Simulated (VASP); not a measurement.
# SbPd3 (Pm-3m) in VASP: further runs

Runs on SbPd3. Level: PBEsol. Tasks: single point, relaxation of volume and atoms at fixed shape.

Program: VASP 6.6.1. These are calculated values, not measurements. Logs are shortened: lines on timing, memory, paths and dates and some standing lists are left out, and cuts for length are marked.

### Step 1. The cell of the first run

The structure is cubic, space group Pm-3m (No. 221). The conventional cell has a = 3.991 Å, b = 3.991 Å, c = 3.991 Å, α = 90.00°, β = 90.00°, γ = 90.00°. Sb (site symmetry m-3m) has 12 Pd at 2.82 Å within 3.7 Å. Pd (site symmetry 4/mmm) has 4 Sb at 2.82 Å and 8 Pd at 2.82 Å within 3.7 Å.

### Step 2. Single point, PBEsol

The input, INCAR:

```
SYSTEM = SbPd3
PREC = Accurate
ENCUT = 520
EDIFF = 1E-7
ISMEAR = -1
SIGMA = 0.1
LREAL = .FALSE.
LASPH = .TRUE.
NELM = 60
ALGO = Normal
ISIF = 2
LWAVE = .FALSE.
LCHARG = .FALSE.
GGA = PS
NBANDS = 26
```

The input, KPOINTS:

```
regular mesh
0
G
  7 7 7
  0 0 0
```

The input, POSCAR:

```
SbPd3
1.0
    3.9907680002      0.0000000000      0.0000000000
    0.0000000000      3.9907680002      0.0000000000
    0.0000000000      0.0000000000      3.9907680002
Sb Pd
1 3
Direct
    0.0000000000      0.0000000000      0.0000000000
    0.0000000000      0.5000000000      0.5000000000
    0.5000000000      0.0000000000      0.5000000000
    0.5000000000      0.5000000000      0.0000000000
```

Potentials or basis: VASP PAW PBE potentials, release 64 (Sb, Pd).

On the command line:

```
$ cat potpaw_PBE.64/Sb/POTCAR potpaw_PBE.64/Pd/POTCAR > POTCAR
$ mpirun -np 1 vasp_std > vasp.out
```

OUTCAR:

```text
SYSTEM = SbPd3
   PREC = Accurate
   ENCUT = 520
   EDIFF = 1E-7
   ISMEAR = -1
   LREAL = .FALSE.
   LASPH = .TRUE.
   NELM = 60
   ISIF = 2
   GGA = PS

 ion  position               nearest neighbor table
   1  0.000  0.000  0.000-   2 2.82   3 2.82   4 2.82   2 2.82   3 2.82   2 2.82   4 2.82   2 2.82
                             3 2.82   4 2.82   3 2.82   4 2.82
   2  0.000  0.500  0.500-   1 2.82   3 2.82   4 2.82   1 2.82   4 2.82   1 2.82   3 2.82   1 2.82
                             3 2.82   4 2.82   4 2.82   3 2.82
   3  0.500  0.000  0.500-   1 2.82   2 2.82   4 2.82   1 2.82   4 2.82   2 2.82   4 2.82   4 2.82
                             1 2.82   2 2.82   1 2.82   2 2.82
   4  0.500  0.500  0.000-   1 2.82   2 2.82   3 2.82   2 2.82   3 2.82   1 2.82   3 2.82   3 2.82
                             1 2.82   2 2.82   2 2.82   1 2.82

  LATTYP: Found a simple cubic cell.
 ALAT       =     3.9907680002

  Lattice vectors:

 A1 = (   3.9907680002,   0.0000000000,   0.0000000000)
 A2 = (   0.0000000000,   3.9907680002,   0.0000000000)
 A3 = (   0.0000000000,   0.0000000000,   3.9907680002)

Analysis of symmetry for initial positions (statically):
=====================================================================
 Subroutine PRICEL returns:
 Original cell was already a primitive cell.

 Routine SETGRP: Setting up the symmetry group for a
 simple cubic supercell.

 Subroutine GETGRP returns: Found 48 space group operations
 (whereof 48 operations were pure point group operations)
 out of a pool of 48 trial point group operations.

The static configuration has the point symmetry O_h .

Analysis of symmetry for dynamics (positions and initial velocities):
=====================================================================
 Subroutine PRICEL returns:
 Original cell was already a primitive cell.

 Routine SETGRP: Setting up the symmetry group for a
 simple cubic supercell.

 Subroutine GETGRP returns: Found 48 space group operations
 (whereof 48 operations were pure point group operations)
 out of a pool of 48 trial point group operations.

The dynamic configuration has the point symmetry O_h .

 Subroutine INISYM returns: Found 48 space group operations
 (whereof 48 operations are pure point group operations),
 and found     1 'primitive' translations

----------------------------------------------------------------------------------------

                                     Primitive cell

  volume of cell :      63.5579

  direct lattice vectors                    reciprocal lattice vectors
     3.990768000  0.000000000  0.000000000     0.250578335  0.000000000  0.000000000
     0.000000000  3.990768000  0.000000000     0.000000000  0.250578335  0.000000000
     0.000000000  0.000000000  3.990768000     0.000000000  0.000000000  0.250578335

  length of vectors
     3.990768000  3.990768000  3.990768000     0.250578335  0.250578335  0.250578335

  position of ions in fractional coordinates (direct lattice)
     0.000000000  0.000000000  0.000000000
     0.000000000  0.500000000  0.500000000
     0.500000000  0.000000000  0.500000000
     0.500000000  0.500000000  0.000000000

  ion indices of the primitive-cell ions
   primitive index   ion index
                 1           1
                 2           2
                 3           3
                 4           4

----------------------------------------------------------------------------------------

 KPOINTS: regular mesh

Automatic generation of k-mesh.
 Grid dimensions read from file:
 generate k-points for:    7    7    7

 Generating k-lattice:

  Cartesian coordinates                     Fractional coordinates (reciprocal lattice)
     0.035796905  0.000000000  0.000000000     0.142857143  0.000000000  0.000000000
     0.000000000  0.035796905  0.000000000     0.000000000  0.142857143  0.000000000
     0.000000000  0.000000000  0.035796905     0.000000000  0.000000000  0.142857143

  Length of vectors
     0.035796905  0.035796905  0.035796905

  Shift w.r.t. Gamma in fractional coordinates (k-lattice)
     0.000000000  0.000000000  0.000000000

 Subroutine IBZKPT returns following result:
 ===========================================

 Found     20 irreducible k-points:

 Following reciprocal coordinates:
            Coordinates               Weight
  0.000000  0.000000  0.000000      1.000000
  0.142857  0.000000  0.000000      6.000000
  0.285714  0.000000  0.000000      6.000000
  0.428571  0.000000  0.000000      6.000000
  0.142857  0.142857  0.000000     12.000000
  0.285714  0.142857  0.000000     24.000000
[... 12 lines left out ...]
  0.428571  0.428571  0.285714     24.000000
  0.428571  0.428571  0.428571      8.000000
   k-points           NKPTS =     20   k-points in BZ     NKDIM =     20   number of bands    NBANDS=     26
   number of dos      NEDOS =    301   number of ions     NIONS =      4
   total plane-waves  NPLWV =  27000
   dimension x,y,z NGX =    30 NGY =   30 NGZ =   30
   dimension x,y,z NGXF=    60 NGYF=   60 NGZF=   60
   ions per type =               1   3
   NGX,Y,Z   is equivalent  to a cutoff of  12.50, 12.50, 12.50 a.u.
   NGXF,Y,Z  is equivalent  to a cutoff of  24.99, 24.99, 24.99 a.u.
 SYSTEM =  SbPd3
   PREC   = accura    normal or accurate (medium, high low for compatibility)
   ISTART =      0    job   : 0-new  1-cont  2-samecut
   ICHARG =      2    charge: 1-file 2-atom 10-const
   ISPIN  =      1    spin polarized calculation?
   LNONCOLLINEAR =      F non collinear calculations
   LSORBIT =      F    spin-orbit coupling
   LASPH  =      T    aspherical Exc in radial PAW
   ENCUT  =  520.0 eV  38.22 Ry    6.18 a.u.   7.42  7.42  7.42*2*pi/ulx,y,z
   NELM   =     60;   NELMIN=  2; NELMDL= -5     # of ELM steps
   EDIFF  = 0.1E-06   stopping-criterion for ELM
   LREAL  =      F    real-space projection
   EDIFFG = 0.1E-05   stopping-criterion for IOM
   NSW    =      0    number of steps for IOM
   IBRION =     -1    ionic relax: 0-MD 1-quasi-New 2-CG
   NFREE  =      0    steps in history (QN), initial steepest desc. (CG)
   ISIF   =      2    stress and relaxation
   ISYM   =      2    0-nonsym 1-usesym 2-fastsym
   POTIM  = 0.5000    time-step for ionic-motion
   TEBEG  =    0.0;   TEEND  =   0.0 temperature during run
   PSTRESS=    0.0 pullay stress
   NELECT =      35.0000    total number of electrons
   NUPDOWN=      -1.0000    fix difference up-down
   EMIN   =  10.00;   EMAX   =-10.00  energy-range for DOS
   EFERMI =   0.00;   METHOD = LEGACY
   ISMEAR =    -1;   SIGMA  =   0.10  broadening in eV -4-tet -1-fermi 0-gaus
   EFERMI_NEDOS =   21; number of points for ismear=-14 and -15
   IALGO  =     38    algorithm
   IMIX   =      4    mixing-type and parameters
     AMIX     =   0.40;   BMIX     =  1.00
     AMIX_MAG =   1.60;   BMIX_MAG =  1.00
  volume/ion in A,a.u.               =      15.89       107.23
  Fermi-wavevector in a.u.,A,eV,Ry     =   1.341862  2.535751 24.498546  1.800592
  Thomas-Fermi vector in A             =   2.470061
   LORBIT       =      0    0 simple, 1 ext, 2 COOP (PROOUT), +10 PAW based schemes
   GGA     = PS    functional components
   LHFCALC =     F    Hartree Fock is set to
   AEXX    =    0.0000 exact exchange contribution
   IVDW    =     0    specifies the selected vdW correction
   LEPSILON=     F    determine dielectric tensor
   LRPA    =     F    only Hartree local field effects (RPA)
 non-spin polarized calculation
  energy-cutoff  :      520.00
  volume of cell :       63.56
 maximum number of plane-waves:      1743
 NGX is ok and might be reduce to    30
   NGX = 15   NGY = 15   NGZ = 15

 number of electron      34.9999974 magnetization

 Free energy of the ion-electron system (eV)
  ---------------------------------------------------
  ext. energy  EPLUGINS =         0.00000000
  ---------------------------------------------------
  free energy    TOTEN  =       -24.04167519 eV

  energy without entropy =      -23.94660979  energy(sigma->0) =      -23.99414249

 E-fermi :  11.2076     XC(G=0): -12.8969

 val. band max:       11.1853598468   @ k =   0.1429   0.1429   0.1429
 cond. band min:      11.2124323490   @ k =   0.4286   0.4286   0.1429
 fundamental gap:      0.0270725022
 Fermi energy:        11.2075638711

 k-point     1 :       0.0000    0.0000    0.0000
  band No.  band energies     occupation
      1      -1.1317      2.00000
      2       5.3621      2.00000
      3       6.1170      2.00000
      4       6.1170      2.00000
      5       6.2836      2.00000
      6       6.2836      2.00000
[... 18 lines left out ...]
     25      18.9608      0.00000
     26      21.5896      0.00000

 k-point     2 :       0.1429    0.0000    0.0000
  band No.  band energies     occupation
      1      -0.9606      2.00000
      2       5.4730      2.00000
      3       5.8657      2.00000
      4       6.2731      2.00000
      5       6.2731      2.00000
      6       6.2810      2.00000
[... 18 lines left out ...]
     25      19.4905      0.00000
     26      20.9104      0.00000

 k-point     3 :       0.2857    0.0000    0.0000
  band No.  band energies     occupation
      1      -0.5003      2.00000
      2       4.8365      2.00000
      3       5.9486      2.00000
      4       6.1895      2.00000
      5       6.1895      2.00000
      6       6.4898      2.00000
[... 18 lines left out ...]
     25      19.8646      0.00000
     26      20.7908      0.00000

 k-point     4 :       0.4286    0.0000    0.0000
  band No.  band energies     occupation
      1       0.0045      2.00000
      2       3.8901      2.00000
      3       6.0713      2.00000
      4       6.0713      2.00000
      5       6.3433      2.00000
      6       6.6390      2.00000
[... 18 lines left out ...]
     25      19.2860      0.00000
     26      22.8956      0.00000

 k-point     5 :       0.1429    0.1429    0.0000
  band No.  band energies     occupation
      1      -0.7964      2.00000
      2       5.5568      2.00000
      3       5.8690      2.00000
      4       6.0611      2.00000
      5       6.1681      2.00000
      6       6.3589      2.00000
[... 18 lines left out ...]
     25      20.2482      0.00000
     26      20.4609      0.00000

 k-point     6 :       0.2857    0.1429    0.0000
  band No.  band energies     occupation
      1      -0.3582      2.00000
      2       4.9250      2.00000
      3       5.8486      2.00000
      4       6.0630      2.00000
      5       6.1793      2.00000
      6       6.6874      2.00000
[... 311 lines left out ...]
 k-point    17 :       0.2857    0.2857    0.2857
  band No.  band energies     occupation
      1       0.3198      2.00000
      2       4.6635      2.00000
      3       5.9143      2.00000
      4       5.9143      2.00000
      5       6.6829      2.00000
      6       7.0015      2.00000
[... 18 lines left out ...]
     25      19.9021      0.00000
     26      20.2691      0.00000

 k-point    18 :       0.4286    0.2857    0.2857
  band No.  band energies     occupation
      1       0.5080      2.00000
      2       4.8224      2.00000
      3       5.3898      2.00000
      4       6.3860      2.00000
      5       6.7531      2.00000
      6       6.8898      2.00000
[... 18 lines left out ...]
     25      20.3394      0.00000
     26      22.2661      0.00000

 k-point    19 :       0.4286    0.4286    0.2857
  band No.  band energies     occupation
      1       0.5688      2.00000
      2       5.2087      2.00000
      3       5.5734      2.00000
      4       6.3219      2.00000
      5       6.5925      2.00000
      6       6.9253      2.00000
[... 18 lines left out ...]
     25      22.4816      0.00000
     26      22.8598      0.00000

 k-point    20 :       0.4286    0.4286    0.4286
  band No.  band energies     occupation
      1       0.5210      2.00000
      2       5.6886      2.00000
      3       6.0933      2.00000
      4       6.0933      2.00000
      5       6.9236      2.00000
      6       6.9541      2.00000
[... 18 lines left out ...]
     25      22.7293      0.00000
     26      23.1024      0.00000

------------------------ aborting loop because EDIFF is reached ----------------------------------------

  FORCE on cell =-STRESS in cart. coord.  units (eV):
  Direction    XX          YY          ZZ          XY          YZ          ZX
  --------------------------------------------------------------------------------------
  -------------------------------------------------------------------------------------
  Total       -0.0356053     -0.0356053     -0.0356053     -0.0000000     -0.0000000     -0.0000000
  in kB       -0.8975433     -0.8975433     -0.8975433     -0.0000000     -0.0000000     -0.0000000
  external PRESSURE =      -0.8975433 kB  Pullay stress =       0.0000000 kB

 VOLUME and BASIS-vectors are now :
 -----------------------------------------------------------------------------
  energy-cutoff  :      520.00
  volume of cell :       63.56
      direct lattice vectors                 reciprocal lattice vectors
     3.990768000  0.000000000  0.000000000     0.250578335  0.000000000  0.000000000
     0.000000000  3.990768000  0.000000000     0.000000000  0.250578335  0.000000000
     0.000000000  0.000000000  3.990768000     0.000000000  0.000000000  0.250578335

 POSITION                                       TOTAL-FORCE (eV/Angst)
 -----------------------------------------------------------------------------------
      0.00000      0.00000      0.00000         0.000000      0.000000      0.000000
      0.00000      1.99538      1.99538         0.000000      0.000000      0.000000
      1.99538      0.00000      1.99538         0.000000      0.000000      0.000000
      1.99538      1.99538      0.00000         0.000000      0.000000      0.000000
 -----------------------------------------------------------------------------------
    total drift:                                0.000000      0.000000     -0.000000

  FREE ENERGIE OF THE ION-ELECTRON SYSTEM (eV)
  ---------------------------------------------------
  free  energy   TOTEN  =       -24.0416751915 eV

  energy  without entropy=      -23.9466097936  energy(sigma->0) =      -23.99414249
```

Run time: 31 s. Hardware: 1 thread of AMD EPYC 7R13, shared host; peak memory 0.15 GiB.

What came out:

- Free energy: -24.0417 eV
- Pressure: -0.1 GPa
- Band gap on the k mesh: zero (an odd number of electrons rules out a gap without spin polarisation)

Caveat: the PAW data sets were made with another functional, which shifts forces and pressure a little; spin-orbit coupling is left out, which moves the levels of the heavy elements.

### Step 3. Relaxation of volume and atoms at fixed shape, PBEsol

This run uses another cell than the first one, of 16.32 Å³/atom.

The input, INCAR:

```
SYSTEM = SbPd3
PREC     = Accurate       ! precision mode
ENCUT    = 600            ! plane-wave cutoff, eV
EDIFF    = 1E-6           ! SCF threshold, eV
ISMEAR   = -1             ! smearing method
SIGMA    = 0.1            ! smearing width, eV
LREAL    = .False.        ! projectors in reciprocal space
LASPH    = .True.         ! aspherical terms in the spheres
NELM     = 60             ! most SCF steps
ALGO     = Normal         ! electronic algorithm
ISIF     = 8              ! what is computed and relaxed
LWAVE    = .False.        ! write WAVECAR
LCHARG   = .False.        ! write CHGCAR
GGA      = PS             ! functional
IBRION   = 2              ! ionic algorithm
NSW      = 80             ! ionic steps
EDIFFG   = -0.03          ! ionic threshold
```

The input, KPOINTS:

```
regular mesh
0
Gamma
  7 7 7
  0 0 0
```

The input, POSCAR:

```
SbPd3
1.0
    4.0265120000      0.0000000000      0.0000000000
    0.0000000000      4.0265120000      0.0000000000
    0.0000000000      0.0000000000      4.0265120000
Sb Pd
1 3
Direct
    0.0000000000      0.0000000000      0.0000000000
    0.0000000000      0.5000000000      0.5000000000
    0.5000000000      0.0000000000      0.5000000000
    0.5000000000      0.5000000000      0.0000000000
```

Potentials or basis: VASP PAW PBE potentials, release 64 (Sb, Pd).

On the command line:

```
$ cat potpaw_PBE.64/Sb/POTCAR potpaw_PBE.64/Pd/POTCAR > POTCAR
$ mpirun -np 1 vasp_std > vasp.out
```

Run time: 87 s. Hardware: 1 thread of AMD EPYC 7R13, shared host; peak memory 0.17 GiB.

Results (log left out):

```yaml
Free_energy: -24.0432 eV
Relaxed_volume: 15.88 Å³/atom
Relaxed_cell: a = 3.990 Å, b = 3.990 Å, c = 3.990 Å, α = 90.00°, β = 90.00°, γ = 90.00°
Space_group_after_relaxing_to_0.1_Å: Pm-3m (No. 221)
Energy_gained_by_relaxing: 6.3 meV/atom
Ionic_steps: 3
Pressure_after_relaxing: 0.0 GPa
Band_gap_on_the_k_mesh: zero (an odd number of electrons rules out a gap without spin polarisation)
```

Step by step:
```
step  energy change (eV)  largest force (eV/Å)  pressure (GPa)  volume (Å³)
   1              0.0000                0.0000           -4.44        65.28
   2              0.0298                0.0000            7.62        61.10
   3             -0.0252                0.0000           -0.04        63.53
```

Final structure:
```yaml
crystal:
  lattice:
    - [3.99029, 0.00000, 0.00000]
    - [0.00000, 3.99029, 0.00000]
    - [0.00000, 0.00000, 3.99029]
  atoms:
    - { symbol: Sb, position: [0.00000, 0.00000, 0.00000] }
    - { symbol: Pd, position: [0.00000, 0.50000, 0.50000] }
    - { symbol: Pd, position: [0.50000, 0.00000, 0.50000] }
    - { symbol: Pd, position: [0.50000, 0.50000, 0.00000] }
```

Levels at points of the mesh, in eV from the Fermi level:
| k point | band 14 | band 15 | band 16 | band 17 | band 18 | band 19 | band 20 | band 21 |
| --- | --- | --- | --- | --- | --- | --- | --- | --- |
| (0.00, 0.00, 0.00) | -1.47 | -1.47 | -0.97 | -0.48 | -0.48 | -0.48 | 1.75 | 6.46 |

Caveat: the PAW data sets were made with another functional, which shifts forces and pressure a little; spin-orbit coupling is left out, which moves the levels of the heavy elements.

The gap in the log of VASP goes by the Fermi energy; the results here count the filled bands.